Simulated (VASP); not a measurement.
# TiPd (Pmmm) in VASP: further runs

TiPd is run at these levels: PBEsol; tasks: single point.

Program: VASP 6.6.1. These are calculated values, not measurements. Logs are shortened: lines on timing, memory, paths and dates and some standing lists are left out, and cuts for length are marked.

## 1. The cell of the first run

The structure is orthorhombic, space group Pmmm (No. 47). Conventional cell: a = 2.862 Å, b = 3.180 Å, c = 3.498 Å, α = 90.00°, β = 90.00°, γ = 90.00°. Within 3.6 Å of Ti (site symmetry mmm) lie 8 Pd at 2.76 Å and 6 Ti at 2.86 to 3.50 Å. Pd (site symmetry mmm) has 8 Ti at 2.76 Å and 6 Pd at 2.86 to 3.50 Å within 3.6 Å.

## 2. Single point, PBEsol (strain -0.1000 x Voigt [1, -1, 0, 0, 0, 0])

The input, INCAR:

```
ALGO = Fast ; EDIFF = 1E-7
ENCUT = 520 ; GGA = PS
ISIF = 2 ; ISMEAR = 0
LASPH = T ; LCHARG = F
LREAL = F ; LWAVE = F
NBANDS = 18 ; NELM = 80
PREC = Accurate ; SIGMA = 0.15
```

The input, KPOINTS:

```
k-points
0
Gamma
  16 16 16
```

The input, POSCAR:

```
TiPd
1.0
    2.8620000000      0.0000000000      0.0000000000
    0.0000000000      3.4980000000      0.0000000000
    0.0000000000      0.0000000000      3.1800000000
Ti Pd
1 1
Direct
    0.5000000000      0.5000000000      0.5000000000
    0.0000000000      0.0000000000      0.0000000000
```

Potentials or basis: VASP PAW PBE potentials, release 64 (Ti_sv, Pd).

Launch:

```
cat potpaw_PBE.64/Ti_sv/POTCAR potpaw_PBE.64/Pd/POTCAR > POTCAR
mpirun -np 1 vasp_std > vasp.out
```

OUTCAR:

```text
EDIFF = 1E-7
   ENCUT = 520
   GGA = PS
   ISIF = 2
   ISMEAR = 0
   LASPH = T
   LREAL = F
   NELM = 80
   PREC = Accurate

 ion  position               nearest neighbor table
   1  0.500  0.500  0.500-   2 2.76   2 2.76   2 2.76   2 2.76   2 2.76   2 2.76   2 2.76   2 2.76

   2  0.000  0.000  0.000-   1 2.76   1 2.76   1 2.76   1 2.76   1 2.76   1 2.76   1 2.76   1 2.76

  LATTYP: Found a simple orthorhombic cell.
 ALAT       =     2.8620000000
 B/A-ratio  =     1.1111111111
 C/A-ratio  =     1.2222222222

  Lattice vectors:

 A1 = (  -2.8620000000,   0.0000000000,   0.0000000000)
 A2 = (   0.0000000000,   0.0000000000,   3.1800000000)
 A3 = (   0.0000000000,   3.4980000000,   0.0000000000)

Analysis of symmetry for initial positions (statically):
=====================================================================
 Subroutine PRICEL returns:
 Original cell was already a primitive cell.

 Routine SETGRP: Setting up the symmetry group for a
 simple orthorhombic supercell.

 Subroutine GETGRP returns: Found  8 space group operations
 (whereof  8 operations were pure point group operations)
 out of a pool of  8 trial point group operations.

The static configuration has the point symmetry D_2h.

Analysis of symmetry for dynamics (positions and initial velocities):
=====================================================================
 Subroutine PRICEL returns:
 Original cell was already a primitive cell.

 Routine SETGRP: Setting up the symmetry group for a
 simple orthorhombic supercell.

 Subroutine GETGRP returns: Found  8 space group operations
 (whereof  8 operations were pure point group operations)
 out of a pool of  8 trial point group operations.

The dynamic configuration has the point symmetry D_2h.

 Subroutine INISYM returns: Found  8 space group operations
 (whereof  8 operations are pure point group operations),
 and found     1 'primitive' translations

----------------------------------------------------------------------------------------

                                     Primitive cell

  volume of cell :      31.8359

  direct lattice vectors                    reciprocal lattice vectors
     2.862000000  0.000000000  0.000000000     0.349406010  0.000000000  0.000000000
     0.000000000  3.498000000  0.000000000     0.000000000  0.285877644  0.000000000
     0.000000000  0.000000000  3.180000000     0.000000000  0.000000000  0.314465409

  length of vectors
     2.862000000  3.498000000  3.180000000     0.349406010  0.285877644  0.314465409

  position of ions in fractional coordinates (direct lattice)
     0.500000000  0.500000000  0.500000000
     0.000000000  0.000000000  0.000000000

  ion indices of the primitive-cell ions
   primitive index   ion index
                 1           1
                 2           2

----------------------------------------------------------------------------------------

 KPOINTS: k-points

Automatic generation of k-mesh.
 Grid dimensions read from file:
 generate k-points for:   16   16   16

 Generating k-lattice:

  Cartesian coordinates                     Fractional coordinates (reciprocal lattice)
     0.021837876  0.000000000  0.000000000     0.062500000  0.000000000  0.000000000
     0.000000000  0.017867353  0.000000000     0.000000000  0.062500000  0.000000000
     0.000000000  0.000000000  0.019654088     0.000000000  0.000000000  0.062500000

  Length of vectors
     0.021837876  0.017867353  0.019654088

  Shift w.r.t. Gamma in fractional coordinates (k-lattice)
     0.000000000  0.000000000  0.000000000

 Subroutine IBZKPT returns following result:
 ===========================================

 Found    729 irreducible k-points:

 Following reciprocal coordinates:
            Coordinates               Weight
  0.000000  0.000000  0.000000      1.000000
  0.062500  0.000000  0.000000      2.000000
  0.125000  0.000000  0.000000      2.000000
  0.187500  0.000000  0.000000      2.000000
  0.250000  0.000000  0.000000      2.000000
  0.312500  0.000000  0.000000      2.000000
[... 16 lines left out ...]
  0.250000  0.125000  0.000000      4.000000
  0.312500  0.125000  0.000000      4.000000
 [... further k-points ...]
   k-points           NKPTS =    729   k-points in BZ     NKDIM =    729   number of bands    NBANDS=     18
   number of dos      NEDOS =    301   number of ions     NIONS =      2
   total plane-waves  NPLWV =  16128
   dimension x,y,z NGX =    24 NGY =   28 NGZ =   24
   dimension x,y,z NGXF=    48 NGYF=   56 NGZF=   48
   ions per type =               1   1
   NGX,Y,Z   is equivalent  to a cutoff of  13.94, 13.31, 12.55 a.u.
   NGXF,Y,Z  is equivalent  to a cutoff of  27.88, 26.61, 25.09 a.u.
 SYSTEM =  unknown system
   PREC   = accura    normal or accurate (medium, high low for compatibility)
   ISTART =      0    job   : 0-new  1-cont  2-samecut
   ICHARG =      2    charge: 1-file 2-atom 10-const
   ISPIN  =      1    spin polarized calculation?
   LNONCOLLINEAR =      F non collinear calculations
   LSORBIT =      F    spin-orbit coupling
   LASPH  =      T    aspherical Exc in radial PAW
   ENCUT  =  520.0 eV  38.22 Ry    6.18 a.u.   5.32  6.50  5.91*2*pi/ulx,y,z
   NELM   =     80;   NELMIN=  2; NELMDL= -5     # of ELM steps
   EDIFF  = 0.1E-06   stopping-criterion for ELM
   LREAL  =      F    real-space projection
   EDIFFG = 0.1E-05   stopping-criterion for IOM
   NSW    =      0    number of steps for IOM
   IBRION =     -1    ionic relax: 0-MD 1-quasi-New 2-CG
   NFREE  =      0    steps in history (QN), initial steepest desc. (CG)
   ISIF   =      2    stress and relaxation
   ISYM   =      2    0-nonsym 1-usesym 2-fastsym
   POTIM  = 0.5000    time-step for ionic-motion
   TEBEG  =    0.0;   TEEND  =   0.0 temperature during run
   PSTRESS=    0.0 pullay stress
   NELECT =      22.0000    total number of electrons
   NUPDOWN=      -1.0000    fix difference up-down
   EMIN   =  10.00;   EMAX   =-10.00  energy-range for DOS
   EFERMI =   0.00;   METHOD = LEGACY
   ISMEAR =     0;   SIGMA  =   0.15  broadening in eV -4-tet -1-fermi 0-gaus
   EFERMI_NEDOS =   21; number of points for ismear=-14 and -15
   IALGO  =     68    algorithm
   IMIX   =      4    mixing-type and parameters
     AMIX     =   0.40;   BMIX     =  1.00
     AMIX_MAG =   1.60;   BMIX_MAG =  1.00
  volume/ion in A,a.u.               =      15.92       107.42
  Fermi-wavevector in a.u.,A,eV,Ry     =   1.447361  2.735116 28.502218  2.094854
  Thomas-Fermi vector in A             =   2.565325
   LORBIT       =      0    0 simple, 1 ext, 2 COOP (PROOUT), +10 PAW based schemes
   GGA     = PS    functional components
   LHFCALC =     F    Hartree Fock is set to
   AEXX    =    0.0000 exact exchange contribution
   IVDW    =     0    specifies the selected vdW correction
   LEPSILON=     F    determine dielectric tensor
   LRPA    =     F    only Hartree local field effects (RPA)
 non-spin polarized calculation
 RMM-DIIS sequential band-by-band and
 Gauss-broadening in eV      SIGMA  =   0.15
  energy-cutoff  :      520.00
  volume of cell :       31.84
 maximum number of plane-waves:       884
 NGX is ok and might be reduce to    24
   NGX = 11   NGY = 13   NGZ = 11

 number of electron      21.9999992 magnetization

 Free energy of the ion-electron system (eV)
  ---------------------------------------------------
  ext. energy  EPLUGINS =         0.00000000
  ---------------------------------------------------
  free energy    TOTEN  =       -15.30794297 eV

  energy without entropy =      -15.27495774  energy(sigma->0) =      -15.29145035

 E-fermi :   9.5395     XC(G=0): -12.4952

 val. band max:        9.5382500382   @ k =   0.0000   0.4375   0.5000
 cond. band min:       9.5410279751   @ k =   0.5000   0.1250   0.3750
 fundamental gap:      0.0027779369
 Fermi energy:         9.5395133371

 k-point     1 :       0.0000    0.0000    0.0000
  band No.  band energies     occupation
      1     -47.5888      2.00000
      2     -23.9505      2.00000
      3     -23.8954      2.00000
      4     -23.5939      2.00000
      5       2.2454      2.00000
      6       4.3550      2.00000
[... 10 lines left out ...]
     17      17.4859      0.00000
     18      20.9144      0.00000

 k-point     2 :       0.0625    0.0000    0.0000
  band No.  band energies     occupation
      1     -47.5869      2.00000
      2     -23.9490      2.00000
      3     -23.8940      2.00000
      4     -23.6101      2.00000
      5       2.3351      2.00000
      6       4.4017      2.00000
[... 10 lines left out ...]
     17      17.7152      0.00000
     18      20.4196      0.00000

 k-point     3 :       0.1250    0.0000    0.0000
  band No.  band energies     occupation
      1     -47.5816      2.00000
      2     -23.9449      2.00000
      3     -23.8899      2.00000
      4     -23.6562      2.00000
      5       2.5981      2.00000
      6       4.5210      2.00000
[... 10 lines left out ...]
     17      18.3435      0.00000
     18      19.2683      0.00000

 k-point     4 :       0.1875    0.0000    0.0000
  band No.  band energies     occupation
      1     -47.5736      2.00000
      2     -23.9387      2.00000
      3     -23.8839      2.00000
      4     -23.7247      2.00000
      5       3.0150      2.00000
      6       4.6913      2.00000
[... 375 lines left out ...]
      4     -23.7238      2.00000
      5       3.2118      2.00000
      6       4.7834      2.00000
[... 10 lines left out ...]
     17      18.3275      0.00000
     18      19.6246      0.00000

 k-point    23 :       0.2500    0.1250    0.0000
  band No.  band energies     occupation
      1     -47.5635      2.00000
      2     -23.9402      2.00000
      3     -23.8763      2.00000
      4     -23.8034      2.00000
      5       3.7064      2.00000
      6       4.9696      2.00000
[... 10 lines left out ...]
     17      17.4560      0.00000
     18      20.6342      0.00000

 k-point    24 :       0.3125    0.1250    0.0000
  band No.  band energies     occupation
      1     -47.5540      2.00000
      2     -23.9324      2.00000
      3     -23.8822      2.00000
      4     -23.8689      2.00000
      5       4.2247      2.00000
      6       5.1657      2.00000
[... 10 lines left out ...]
     17      18.1255      0.00000
     18      21.7854      0.00000

 [... further k-points ...]

------------------------ aborting loop because EDIFF is reached ----------------------------------------

  FORCE on cell =-STRESS in cart. coord.  units (eV):
  Direction    XX          YY          ZZ          XY          YZ          ZX
  --------------------------------------------------------------------------------------
  -------------------------------------------------------------------------------------
  Total       -1.6427427     -0.9988022     -1.4417039      0.0000000      0.0000000     -0.0000000
  in kB      -82.6729786    -50.2659075    -72.5554623      0.0000000      0.0000000     -0.0000000
  external PRESSURE =     -68.4981161 kB  Pullay stress =       0.0000000 kB

 VOLUME and BASIS-vectors are now :
 -----------------------------------------------------------------------------
  energy-cutoff  :      520.00
  volume of cell :       31.84
      direct lattice vectors                 reciprocal lattice vectors
     2.862000000  0.000000000  0.000000000     0.349406010  0.000000000  0.000000000
     0.000000000  3.498000000  0.000000000     0.000000000  0.285877644  0.000000000
     0.000000000  0.000000000  3.180000000     0.000000000  0.000000000  0.314465409

 POSITION                                       TOTAL-FORCE (eV/Angst)
 -----------------------------------------------------------------------------------
      1.43100      1.74900      1.59000         0.000000      0.000000      0.000000
      0.00000      0.00000      0.00000         0.000000      0.000000      0.000000
 -----------------------------------------------------------------------------------
    total drift:                                0.000000      0.000000     -0.000000

  FREE ENERGIE OF THE ION-ELECTRON SYSTEM (eV)
  ---------------------------------------------------
  free  energy   TOTEN  =       -15.3079429666 eV

  energy  without entropy=      -15.2749577382  energy(sigma->0) =      -15.29145035
```

Wall time 11 min (1 thread of Intel Xeon 6975P-C (Granite Rapids), shared host); peak memory 0.52 GiB.

Results:

* Free energy: -15.3079 eV
* Pressure: -6.8 GPa
* Band gap on the k mesh: zero (bands 11 and 12 overlap by 2.46 eV)

Caveat: the cell differs from its parent crystal (strain -0.1000 x Voigt [1, -1, 0, 0, 0, 0]); the cell stands under tension; the PAW data sets were made with another functional, which shifts forces and pressure a little.

## 3. Single point, PBEsol (strain +0.0875 x Voigt [1, -1, 0, 0, 0, 0])

The input, INCAR:

```
PREC = Accurate
ENCUT = 520
EDIFF = 1E-6
ISMEAR = 0
SIGMA = 0.15
LREAL = F
LASPH = T
NELM = 80
ALGO = Fast
ISIF = 2
LWAVE = F
LCHARG = F
GGA = PS
NBANDS = 18
```

The input, KPOINTS:

```
regular mesh
0
Gamma
  16 16 16
```

The input, POSCAR:

```
TiPd
1.0
    3.4582500000      0.0000000000      0.0000000000
    0.0000000000      2.9017500000      0.0000000000
    0.0000000000      0.0000000000      3.1800000000
Ti Pd
1 1
Direct
    0.5000000000      0.5000000000      0.5000000000
    0.0000000000      0.0000000000      0.0000000000
```

Potentials or basis: VASP PAW PBE potentials, release 64 (Ti_sv, Pd).

Launch:

```
cat potpaw_PBE.64/Ti_sv/POTCAR potpaw_PBE.64/Pd/POTCAR > POTCAR
mpirun -np 1 vasp_std > vasp.out
```

OUTCAR:

```text
PREC = Accurate
   ENCUT = 520
   EDIFF = 1E-6
   ISMEAR = 0
   LREAL = F
   LASPH = T
   NELM = 80
   ISIF = 2
   GGA = PS

 ion  position               nearest neighbor table
   1  0.500  0.500  0.500-   2 2.76   2 2.76   2 2.76   2 2.76   2 2.76   2 2.76   2 2.76   2 2.76

   2  0.000  0.000  0.000-   1 2.76   1 2.76   1 2.76   1 2.76   1 2.76   1 2.76   1 2.76   1 2.76

  LATTYP: Found a simple orthorhombic cell.
 ALAT       =     2.9017500000
 B/A-ratio  =     1.0958904110
[... 698 lines left out ...]

  FORCE on cell =-STRESS in cart. coord.  units (eV):
  Direction    XX          YY          ZZ          XY          YZ          ZX
  --------------------------------------------------------------------------------------
  -------------------------------------------------------------------------------------
  Total       -0.9877996     -1.8003174     -1.3985711      0.0000000      0.0000000      0.0000000
  in kB      -49.5947744    -90.3891206    -70.2185114      0.0000000      0.0000000      0.0000000
  external PRESSURE =     -70.0674688 kB  Pullay stress =       0.0000000 kB

 VOLUME and BASIS-vectors are now :
 -----------------------------------------------------------------------------
  energy-cutoff  :      520.00
  volume of cell :       31.91
      direct lattice vectors                 reciprocal lattice vectors
     3.458250000  0.000000000  0.000000000     0.289163594  0.000000000  0.000000000
     0.000000000  2.901750000  0.000000000     0.000000000  0.344619626  0.000000000
     0.000000000  0.000000000  3.180000000     0.000000000  0.000000000  0.314465409

 POSITION                                       TOTAL-FORCE (eV/Angst)
 -----------------------------------------------------------------------------------
      1.72913      1.45087      1.59000         0.000000      0.000000      0.000000
      0.00000      0.00000      0.00000         0.000000      0.000000      0.000000
 -----------------------------------------------------------------------------------
    total drift:                                0.000000      0.000000      0.000000

  FREE ENERGIE OF THE ION-ELECTRON SYSTEM (eV)
  ---------------------------------------------------
  free  energy   TOTEN  =       -15.2954544911 eV

  energy  without entropy=      -15.2615860592  energy(sigma->0) =      -15.27852028
```

stdout:

```text
POSCAR found type information on POSCAR TiPd
 POSCAR found :  2 types and       2 ions
 scaLAPACK will be used
 -----------------------------------------------------------------------------
|                                                                             |
|                                                                             |
[... 25 lines left out ...]
WARNING in EDDRMM: call to ZHEGV failed, returncode =   8  4      5
WARNING in EDDRMM: call to ZHEGV failed, returncode =   8  4      7
WARNING in EDDRMM: call to ZHEGV failed, returncode =   8  4     11
WARNING in EDDRMM: call to ZHEGV failed, returncode =   8  4     10
WARNING in EDDRMM: call to ZHEGV failed, returncode =   8  4     17
WARNING in EDDRMM: call to ZHEGV failed, returncode =   6  3      6
WARNING in EDDRMM: call to ZHEGV failed, returncode =   8  4      8
WARNING in EDDRMM: call to ZHEGV failed, returncode =   6  3      5
```

Wall time 9.7 min (1 thread of Intel Xeon 6975P-C (Granite Rapids), shared host); peak memory 0.52 GiB.

What came out:

| Quantity | Value |
| --- | --- |
| Free energy | -15.2955 eV |
| Pressure | -7.0 GPa |
| Band gap on the k mesh | zero (bands 11 and 12 overlap by 2.41 eV) |

Caveat: the cell differs from its parent crystal (strain +0.0875 x Voigt [1, -1, 0, 0, 0, 0]); the cell stands under tension; the PAW data sets were made with another functional, which shifts forces and pressure a little.

## 4. Single point, PBEsol (strain +0.0750 x Voigt [1, -1, 0, 0, 0, 0])

The input, INCAR:

```
PREC     = Accurate       # precision mode
ENCUT    = 520            # plane-wave cutoff, eV
EDIFF    = 1E-6           # SCF threshold, eV
ISMEAR   = 0              # smearing method
SIGMA    = 0.15           # smearing width, eV
LREAL    = False          # projectors in reciprocal space
LASPH    = True           # aspherical terms in the spheres
NELM     = 60             # most SCF steps
ALGO     = Fast           # electronic algorithm
ISIF     = 2              # what is computed and relaxed
LWAVE    = False          # write WAVECAR
LCHARG   = False          # write CHGCAR
GGA      = PS             # functional
NBANDS   = 18             # bands
```

KPOINTS is that of step 3.

The input, POSCAR:

```
TiPd
1.0
    3.4185000000      0.0000000000      0.0000000000
    0.0000000000      2.9415000000      0.0000000000
    0.0000000000      0.0000000000      3.1800000000
Ti Pd
1 1
Direct
    0.5000000000      0.5000000000      0.5000000000
    0.0000000000      0.0000000000      0.0000000000
```

Launch:

```
cat potpaw_PBE.64/Ti_sv/POTCAR potpaw_PBE.64/Pd/POTCAR > POTCAR
mpirun -np 1 vasp_std > vasp.out
```

It took 9.8 min on 1 thread of Intel Xeon 6975P-C (Granite Rapids), shared host; peak memory 0.52 GiB.

It converged, with:

```yaml
Free_energy: -15.2819 eV
Pressure: -7.1 GPa
Band_gap_on_the_k_mesh: zero (bands 11 and 12 overlap by 2.37 eV)
```

Stress tensor (GPa, compression positive):
```
-5.05  0.00  0.00
 0.00 -9.34  0.00
 0.00  0.00 -6.84
```

Levels at points of the mesh, in eV from the Fermi level:
```
           k point  band 9  band 10  band 11  band 12  band 13  band 14
(0.00, 0.00, 0.00)   -2.87    -2.60     0.02     0.80     2.20     2.29
(0.50, 0.00, 0.00)   -2.89    -2.38    -1.42    -0.98     0.47     1.10
(0.00, 0.50, 0.00)   -3.04    -2.75    -0.58    -0.14     0.33     0.48
(0.50, 0.50, 0.00)   -2.19    -0.32     0.51     0.70     0.81     2.01
(0.00, 0.00, 0.50)   -2.94    -2.52    -0.83    -0.57    -0.09     1.03
(0.50, 0.00, 0.50)   -2.29    -1.16    -0.01     0.03     0.26     2.08
(0.00, 0.50, 0.50)   -1.72    -0.11     1.00     1.15     1.47     2.10
(0.50, 0.50, 0.50)   -1.86    -1.62    -1.62    -1.36     2.11     2.74
```

Caveat: the cell differs from its parent crystal (strain +0.0750 x Voigt [1, -1, 0, 0, 0, 0]); the cell stands under tension; the PAW data sets were made with another functional, which shifts forces and pressure a little.

[end of part 1 of 2]
